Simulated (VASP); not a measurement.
# YRh (Pm-3m) in VASP: further runs

YRh is run at these levels: PBEsol+D3(BJ), BLYP+D3(BJ), PBEsol; tasks: single point, relaxation of cell and atoms.

Program: VASP 6.6.1. These are calculated values, not measurements. Logs are shortened: lines on timing, memory, paths and dates and some standing lists are left out, and cuts for length are marked.

### Step 1. The cell of the first run

It takes space group Pm-3m (No. 221, cubic). The conventional cell has a = 3.341 Å, b = 3.341 Å, c = 3.341 Å, α = 90.00°, β = 90.00°, γ = 90.00°. Y (site symmetry m-3m) has 8 Rh at 2.89 Å and 6 Y at 3.34 Å within 3.8 Å. Rh (site symmetry m-3m) has 8 Y at 2.89 Å and 6 Rh at 3.34 Å within 3.8 Å.

### Step 2. Single point, PBEsol+D3(BJ)

Input file INCAR:

```
SYSTEM = YRh
  PREC = Accurate
  ENCUT = 520
  EDIFF = 1E-7
  ISMEAR = 0
  SIGMA = 0.1
  LREAL = .False.
  LASPH = .True.
  NELM = 60
  ALGO = Normal
  ISIF = 2
  LWAVE = .False.
  LCHARG = .False.
  GGA = PS
  IVDW = 12
  NBANDS = 20
```

Input file KPOINTS:

```
regular mesh
0
Gamma
  10 10 10
  0 0 0
```

Input file POSCAR:

```
YRh
1.0
    3.3410786870      0.0000000000      0.0000000000
    0.0000000000      3.3410786870      0.0000000000
    0.0000000000      0.0000000000      3.3410786870
Y Rh
1 1
Direct
    0.5000000000      0.5000000000      0.5000000000
    0.0000000000      0.0000000000      0.0000000000
```

Potentials or basis: VASP PAW PBE potentials, release 64 (Y_sv, Rh_pv).

The run is started by

```console
> cat potpaw_PBE.64/Y_sv/POTCAR potpaw_PBE.64/Rh_pv/POTCAR > POTCAR
> mpirun -np 1 vasp_std > vasp.out
```

OUTCAR:

```text
SYSTEM = YRh
   PREC = Accurate
   ENCUT = 520
   EDIFF = 1E-7
   ISMEAR = 0
   LREAL = .False.
   LASPH = .True.
   NELM = 60
   ISIF = 2
   GGA = PS
   IVDW = 12
 IVDW          = 12

 ion  position               nearest neighbor table
   1  0.500  0.500  0.500-   2 2.89   2 2.89   2 2.89   2 2.89   2 2.89   2 2.89   2 2.89   2 2.89

   2  0.000  0.000  0.000-   1 2.89   1 2.89   1 2.89   1 2.89   1 2.89   1 2.89   1 2.89   1 2.89

  LATTYP: Found a simple cubic cell.
 ALAT       =     3.3410786870

  Lattice vectors:

 A1 = (   3.3410786870,   0.0000000000,   0.0000000000)
 A2 = (   0.0000000000,   3.3410786870,   0.0000000000)
 A3 = (   0.0000000000,   0.0000000000,   3.3410786870)

Analysis of symmetry for initial positions (statically):
=====================================================================
 Subroutine PRICEL returns:
 Original cell was already a primitive cell.

 Routine SETGRP: Setting up the symmetry group for a
 simple cubic supercell.

 Subroutine GETGRP returns: Found 48 space group operations
 (whereof 48 operations were pure point group operations)
 out of a pool of 48 trial point group operations.

The static configuration has the point symmetry O_h .

Analysis of symmetry for dynamics (positions and initial velocities):
=====================================================================
 Subroutine PRICEL returns:
 Original cell was already a primitive cell.

 Routine SETGRP: Setting up the symmetry group for a
 simple cubic supercell.

 Subroutine GETGRP returns: Found 48 space group operations
 (whereof 48 operations were pure point group operations)
 out of a pool of 48 trial point group operations.

The dynamic configuration has the point symmetry O_h .

 Subroutine INISYM returns: Found 48 space group operations
 (whereof 48 operations are pure point group operations),
 and found     1 'primitive' translations

----------------------------------------------------------------------------------------

                                     Primitive cell

  volume of cell :      37.2958

  direct lattice vectors                    reciprocal lattice vectors
     3.341078687  0.000000000  0.000000000     0.299304534  0.000000000  0.000000000
     0.000000000  3.341078687  0.000000000     0.000000000  0.299304534  0.000000000
     0.000000000  0.000000000  3.341078687     0.000000000  0.000000000  0.299304534

  length of vectors
     3.341078687  3.341078687  3.341078687     0.299304534  0.299304534  0.299304534

  position of ions in fractional coordinates (direct lattice)
     0.500000000  0.500000000  0.500000000
     0.000000000  0.000000000  0.000000000

  ion indices of the primitive-cell ions
   primitive index   ion index
                 1           1
                 2           2

----------------------------------------------------------------------------------------

 KPOINTS: regular mesh

Automatic generation of k-mesh.
 Grid dimensions read from file:
 generate k-points for:   10   10   10

 Generating k-lattice:

  Cartesian coordinates                     Fractional coordinates (reciprocal lattice)
     0.029930453  0.000000000  0.000000000     0.100000000  0.000000000  0.000000000
     0.000000000  0.029930453  0.000000000     0.000000000  0.100000000  0.000000000
     0.000000000  0.000000000  0.029930453     0.000000000  0.000000000  0.100000000

  Length of vectors
     0.029930453  0.029930453  0.029930453

  Shift w.r.t. Gamma in fractional coordinates (k-lattice)
     0.000000000  0.000000000  0.000000000

 Subroutine IBZKPT returns following result:
 ===========================================

 Found     56 irreducible k-points:

 Following reciprocal coordinates:
            Coordinates               Weight
  0.000000  0.000000  0.000000      1.000000
  0.100000  0.000000  0.000000      6.000000
  0.200000  0.000000  0.000000      6.000000
  0.300000  0.000000  0.000000      6.000000
  0.400000  0.000000  0.000000      6.000000
  0.500000  0.000000  0.000000      3.000000
[... 16 lines left out ...]
  0.200000  0.100000  0.100000     24.000000
  0.300000  0.100000  0.100000     24.000000
 [... further k-points ...]
   k-points           NKPTS =     56   k-points in BZ     NKDIM =     56   number of bands    NBANDS=     20
   number of dos      NEDOS =    301   number of ions     NIONS =      2
   total plane-waves  NPLWV =  21952
   dimension x,y,z NGX =    28 NGY =   28 NGZ =   28
   dimension x,y,z NGXF=    56 NGYF=   56 NGZF=   56
   ions per type =               1   1
   NGX,Y,Z   is equivalent  to a cutoff of  13.93, 13.93, 13.93 a.u.
   NGXF,Y,Z  is equivalent  to a cutoff of  27.86, 27.86, 27.86 a.u.
 SYSTEM =  YRh
   PREC   = accura    normal or accurate (medium, high low for compatibility)
   ISTART =      0    job   : 0-new  1-cont  2-samecut
   ICHARG =      2    charge: 1-file 2-atom 10-const
   ISPIN  =      1    spin polarized calculation?
   LNONCOLLINEAR =      F non collinear calculations
   LSORBIT =      F    spin-orbit coupling
   LASPH  =      T    aspherical Exc in radial PAW
   ENCUT  =  520.0 eV  38.22 Ry    6.18 a.u.   6.21  6.21  6.21*2*pi/ulx,y,z
   NELM   =     60;   NELMIN=  2; NELMDL= -5     # of ELM steps
   EDIFF  = 0.1E-06   stopping-criterion for ELM
   LREAL  =      F    real-space projection
   EDIFFG = 0.1E-05   stopping-criterion for IOM
   NSW    =      0    number of steps for IOM
   IBRION =     -1    ionic relax: 0-MD 1-quasi-New 2-CG
   NFREE  =      0    steps in history (QN), initial steepest desc. (CG)
   ISIF   =      2    stress and relaxation
   ISYM   =      2    0-nonsym 1-usesym 2-fastsym
   POTIM  = 0.5000    time-step for ionic-motion
   TEBEG  =    0.0;   TEEND  =   0.0 temperature during run
   PSTRESS=    0.0 pullay stress
   NELECT =      26.0000    total number of electrons
   NUPDOWN=      -1.0000    fix difference up-down
   EMIN   =  10.00;   EMAX   =-10.00  energy-range for DOS
   EFERMI =   0.00;   METHOD = LEGACY
   ISMEAR =     0;   SIGMA  =   0.10  broadening in eV -4-tet -1-fermi 0-gaus
   EFERMI_NEDOS =   21; number of points for ismear=-14 and -15
   IALGO  =     38    algorithm
   IMIX   =      4    mixing-type and parameters
     AMIX     =   0.40;   BMIX     =  1.00
     AMIX_MAG =   1.60;   BMIX_MAG =  1.00
  volume/ion in A,a.u.               =      18.65       125.84
  Fermi-wavevector in a.u.,A,eV,Ry     =   1.451596  2.743120 28.669276  2.107132
  Thomas-Fermi vector in A             =   2.569075
   LORBIT       =      0    0 simple, 1 ext, 2 COOP (PROOUT), +10 PAW based schemes
   GGA     = PS    functional components
   LHFCALC =     F    Hartree Fock is set to
   AEXX    =    0.0000 exact exchange contribution
   IVDW    =    12    specifies the selected vdW correction
   LEPSILON=     F    determine dielectric tensor
   LRPA    =     F    only Hartree local field effects (RPA)
 non-spin polarized calculation
 Gauss-broadening in eV      SIGMA  =   0.10
  energy-cutoff  :      520.00
  volume of cell :       37.30
 maximum number of plane-waves:      1024
 NGX is ok and might be reduce to    28
   NGX = 13   NGY = 13   NGZ = 13

 number of electron      26.0000002 magnetization

 Free energy of the ion-electron system (eV)
  ---------------------------------------------------
  ext. energy  EPLUGINS =         0.00000000
  ---------------------------------------------------
  free energy    TOTEN  =       -16.54309342 eV

  energy without entropy =      -16.53588719  energy(sigma->0) =      -16.53949030

 E-fermi :   7.1905     XC(G=0): -12.1518

 val. band max:        7.1842840632   @ k =   0.5000   0.4000   0.2000
 cond. band min:       7.1918677094   @ k =   0.5000   0.3000   0.2000
 fundamental gap:      0.0075836462
 Fermi energy:         7.1904659728

 k-point     1 :       0.0000    0.0000    0.0000
  band No.  band energies     occupation
      1     -38.8396      2.00000
      2     -38.8396      2.00000
      3     -38.8396      2.00000
      4     -34.7496      2.00000
      5     -14.5559      2.00000
      6     -14.5559      2.00000
[... 12 lines left out ...]
     19      15.5019      0.00000
     20      15.5019      0.00000

 k-point     2 :       0.1000    0.0000    0.0000
  band No.  band energies     occupation
      1     -38.8444      2.00000
      2     -38.8392      2.00000
      3     -38.8392      2.00000
      4     -34.7425      2.00000
      5     -14.6257      2.00000
      6     -14.5526      2.00000
[... 12 lines left out ...]
     19      14.9695      0.00000
     20      16.5198      0.00000

 k-point     3 :       0.2000    0.0000    0.0000
  band No.  band energies     occupation
      1     -38.8569      2.00000
      2     -38.8382      2.00000
      3     -38.8382      2.00000
      4     -34.7239      2.00000
      5     -14.8040      2.00000
      6     -14.5440      2.00000
[... 12 lines left out ...]
     19      13.9901      0.00000
     20      18.2316      0.00000

 k-point     4 :       0.3000    0.0000    0.0000
  band No.  band energies     occupation
      1     -38.8723      2.00000
      2     -38.8370      2.00000
      3     -38.8370      2.00000
      4     -34.7009      2.00000
      5     -15.0157      2.00000
      6     -14.5333      2.00000
[... 12 lines left out ...]
     19      13.6160      0.00000
     20      20.0578      0.00000

 k-point     5 :       0.4000    0.0000    0.0000
  band No.  band energies     occupation
      1     -38.8847      2.00000
      2     -38.8361      2.00000
      3     -38.8361      2.00000
      4     -34.6823      2.00000
      5     -15.1808      2.00000
      6     -14.5247      2.00000
[... 12 lines left out ...]
     19      14.1388      0.00000
     20      20.5192      0.00000
[... 353 lines left out ...]
      6     -15.0985      2.00000
[... 12 lines left out ...]
     19      14.2426      0.00000
     20      18.5003      0.00000

 k-point    22 :       0.1000    0.1000    0.1000
  band No.  band energies     occupation
      1     -38.8451      2.00000
      2     -38.8426      2.00000
      3     -38.8426      2.00000
      4     -34.7293      2.00000
      5     -14.6342      2.00000
      6     -14.6079      2.00000
[... 12 lines left out ...]
     19      16.4348      0.00000
     20      16.4348      0.00000

 k-point    23 :       0.2000    0.1000    0.1000
  band No.  band energies     occupation
      1     -38.8558      2.00000
      2     -38.8426      2.00000
      3     -38.8416      2.00000
      4     -34.7125      2.00000
      5     -14.7918      2.00000
      6     -14.6079      2.00000
[... 12 lines left out ...]
     19      15.3978      0.00000
     20      17.7667      0.00000

 k-point    24 :       0.3000    0.1000    0.1000
  band No.  band energies     occupation
      1     -38.8705      2.00000
      2     -38.8411      2.00000
      3     -38.8404      2.00000
      4     -34.6916      2.00000
      5     -14.9965      2.00000
      6     -14.5900      2.00000
[... 12 lines left out ...]
     19      14.5465      0.00000
     20      18.8763      0.00000

 [... further k-points ...]

------------------------ aborting loop because EDIFF is reached ----------------------------------------

 Edisp (eV)   -1.11321

 E8    (eV) :    -0.7986

  FORCE on cell =-STRESS in cart. coord.  units (eV):
  Direction    XX          YY          ZZ          XY          YZ          ZX
  --------------------------------------------------------------------------------------
  -------------------------------------------------------------------------------------
  Total      -0.03861    -0.03861    -0.03861     0.00000    -0.00000     0.00000
  in kB      -1.65865    -1.65865    -1.65865     0.00000    -0.00000     0.00000
  external pressure =       -1.66 kB  Pullay stress =        0.00 kB

 VOLUME and BASIS-vectors are now :
 -----------------------------------------------------------------------------
  energy-cutoff  :      520.00
  volume of cell :       37.30
      direct lattice vectors                 reciprocal lattice vectors
     3.341078687  0.000000000  0.000000000     0.299304534  0.000000000  0.000000000
     0.000000000  3.341078687  0.000000000     0.000000000  0.299304534  0.000000000
     0.000000000  0.000000000  3.341078687     0.000000000  0.000000000  0.299304534

 POSITION                                       TOTAL-FORCE (eV/Angst)
 -----------------------------------------------------------------------------------
      1.67054      1.67054      1.67054         0.000000      0.000000      0.000000
      0.00000      0.00000      0.00000         0.000000      0.000000      0.000000
 -----------------------------------------------------------------------------------
    total drift:                               -0.000000      0.000000      0.000000

  FREE ENERGIE OF THE ION-ELECTRON SYSTEM (eV)
  ---------------------------------------------------
  free  energy   TOTEN  =       -17.6563054787 eV

  energy  without entropy=      -17.6490992484  energy(sigma->0) =      -17.65270236
```

It took 20 s on 1 thread of Intel Xeon 6975P-C (Granite Rapids), shared host; peak memory 0.21 GiB.

Results:

- Free energy: -17.6563 eV
- Pressure: -0.2 GPa
- Band gap on the k mesh: zero (band 13 reaches 7.43 eV, above the bottom of band 14 at 6.49 eV)
- Dispersion energy per atom: -0.557 eV

Caveat: the PAW data sets were made with another functional, which shifts forces and pressure a little; pairwise dispersion overbinds metals, which lowers pressure and volume.

### Step 3. Single point, BLYP+D3(BJ)

This run uses another cell than the first one, of 19.33 Å³/atom, 1.037 times its volume.

Input file INCAR:

```
SYSTEM = YRh
  PREC = Accurate
  ENCUT = 520
  EDIFF = 1E-6
  ISMEAR = 0
  SIGMA = 0.1
  LREAL = .False.
  LASPH = .True.
  NELM = 100
  ALGO = Normal
  ISIF = 2
  LWAVE = .False.
  LCHARG = .False.
  GGA = B5
  ALDAX = 1.0
  AGGAX = 1.0
  AGGAC = 1.0
  ALDAC = 0.0
  IVDW = 12
  VDW_S6 = 1.0
  VDW_S8 = 2.6996
  VDW_A1 = 0.4298
  VDW_A2 = 4.2359
  NBANDS = 20
```

Input file KPOINTS:

```
Automatic mesh
0
Gamma
  10 10 10
  0 0 0
```

Input file POSCAR:

```
YRh
1.0
    3.3815405976      0.0000000000      0.0000000000
    0.0000000000      3.3815405976      0.0000000000
    0.0000000000      0.0000000000      3.3815405976
Y Rh
1 1
Direct
    0.5000000000      0.5000000000      0.5000000000
    0.0000000000      0.0000000000      0.0000000000
```

Potentials or basis: VASP PAW PBE potentials, release 64 (Y_sv, Rh_pv).

The run is started by

```console
> cat potpaw_PBE.64/Y_sv/POTCAR potpaw_PBE.64/Rh_pv/POTCAR > POTCAR
> mpirun -np 1 vasp_std > vasp.out
```

OUTCAR:

```text
SYSTEM = YRh
   PREC = Accurate
   ENCUT = 520
   EDIFF = 1E-6
   ISMEAR = 0
   LREAL = .False.
   LASPH = .True.
   NELM = 100
   ISIF = 2
   GGA = B5
   IVDW = 12
 IVDW          = 12

 ion  position               nearest neighbor table
   1  0.500  0.500  0.500-   2 2.93   2 2.93   2 2.93   2 2.93   2 2.93   2 2.93   2 2.93   2 2.93

   2  0.000  0.000  0.000-   1 2.93   1 2.93   1 2.93   1 2.93   1 2.93   1 2.93   1 2.93   1 2.93

  LATTYP: Found a simple cubic cell.
 ALAT       =     3.3815405976

[... 743 lines left out ...]

 Edisp (eV)   -2.46541

 E8    (eV) :    -1.9095

  FORCE on cell =-STRESS in cart. coord.  units (eV):
  Direction    XX          YY          ZZ          XY          YZ          ZX
  --------------------------------------------------------------------------------------
  -------------------------------------------------------------------------------------
  Total       0.03529     0.03529     0.03529     0.00000    -0.00000    -0.00000
  in kB       1.46237     1.46237     1.46237     0.00000    -0.00000    -0.00000
  external pressure =        1.46 kB  Pullay stress =        0.00 kB

 VOLUME and BASIS-vectors are now :
 -----------------------------------------------------------------------------
  energy-cutoff  :      520.00
  volume of cell :       38.67
      direct lattice vectors                 reciprocal lattice vectors
     3.381540598  0.000000000  0.000000000     0.295723198  0.000000000  0.000000000
     0.000000000  3.381540598  0.000000000     0.000000000  0.295723198  0.000000000
     0.000000000  0.000000000  3.381540598     0.000000000  0.000000000  0.295723198

 POSITION                                       TOTAL-FORCE (eV/Angst)
 -----------------------------------------------------------------------------------
      1.69077      1.69077      1.69077         0.000000      0.000000      0.000000
      0.00000      0.00000      0.00000         0.000000      0.000000      0.000000
 -----------------------------------------------------------------------------------
    total drift:                               -0.000000      0.000000      0.000000

  FREE ENERGIE OF THE ION-ELECTRON SYSTEM (eV)
  ---------------------------------------------------
  free  energy   TOTEN  =       -15.9011972834 eV

  energy  without entropy=      -15.8922455908  energy(sigma->0) =      -15.89672144
```

OSZICAR:

```text
N       E                     dE             d eps       ncg     rms          rms(c)
DAV:   1     0.207791550409E+03    0.20779E+03   -0.14879E+04  2240   0.134E+03
DAV:   2    -0.597351837192E+01   -0.21377E+03   -0.20862E+03  2468   0.378E+02
DAV:   3    -0.137584920947E+02   -0.77850E+01   -0.76923E+01  3548   0.623E+01
DAV:   4    -0.139242398798E+02   -0.16575E+00   -0.16528E+00  2728   0.653E+00
DAV:   5    -0.139275480656E+02   -0.33082E-02   -0.33079E-02  2900   0.698E-01    0.345E+01
DAV:   6    -0.135266139347E+02    0.40093E+00   -0.83365E-01  2624   0.465E+00    0.249E+01
DAV:   7    -0.138287338282E+02   -0.30212E+00   -0.42052E+00  2460   0.132E+01    0.609E+00
DAV:   8    -0.134482308620E+02    0.38050E+00   -0.24856E+00  2696   0.839E+00    0.178E+00
DAV:   9    -0.134355739349E+02    0.12657E-01   -0.70124E-02  2436   0.161E+00    0.100E+00
DAV:  10    -0.134358811016E+02   -0.30717E-03   -0.32802E-03  2608   0.417E-01    0.476E-01
DAV:  11    -0.134357833154E+02    0.97786E-04   -0.34833E-04  2460   0.150E-01    0.605E-02
DAV:  12    -0.134357861070E+02   -0.27916E-05   -0.19621E-05  2664   0.306E-02    0.137E-02
DAV:  13    -0.134357880382E+02   -0.19312E-05   -0.47071E-06  2844   0.139E-02    0.193E-02
DAV:  14    -0.134357876292E+02    0.40902E-06   -0.10722E-06  2024   0.820E-03
   1 F= -.15901197E+02 E0= -.15896721E+02  d E =-.895169E-02
```

It took 26 s on 1 thread of Intel Xeon 6975P-C (Granite Rapids), shared host; peak memory 0.21 GiB.

What came out:

* Free energy: -15.9012 eV
* Pressure: 0.1 GPa
* Band gap on the k mesh: zero (band 13 reaches 7.74 eV, above the bottom of band 14 at 6.86 eV)
* Dispersion energy per atom: -1.233 eV

Caveat: the PAW data sets were made with another functional, which shifts forces and pressure a little; pairwise dispersion overbinds metals, which lowers pressure and volume.

[end of part 1 of 2]
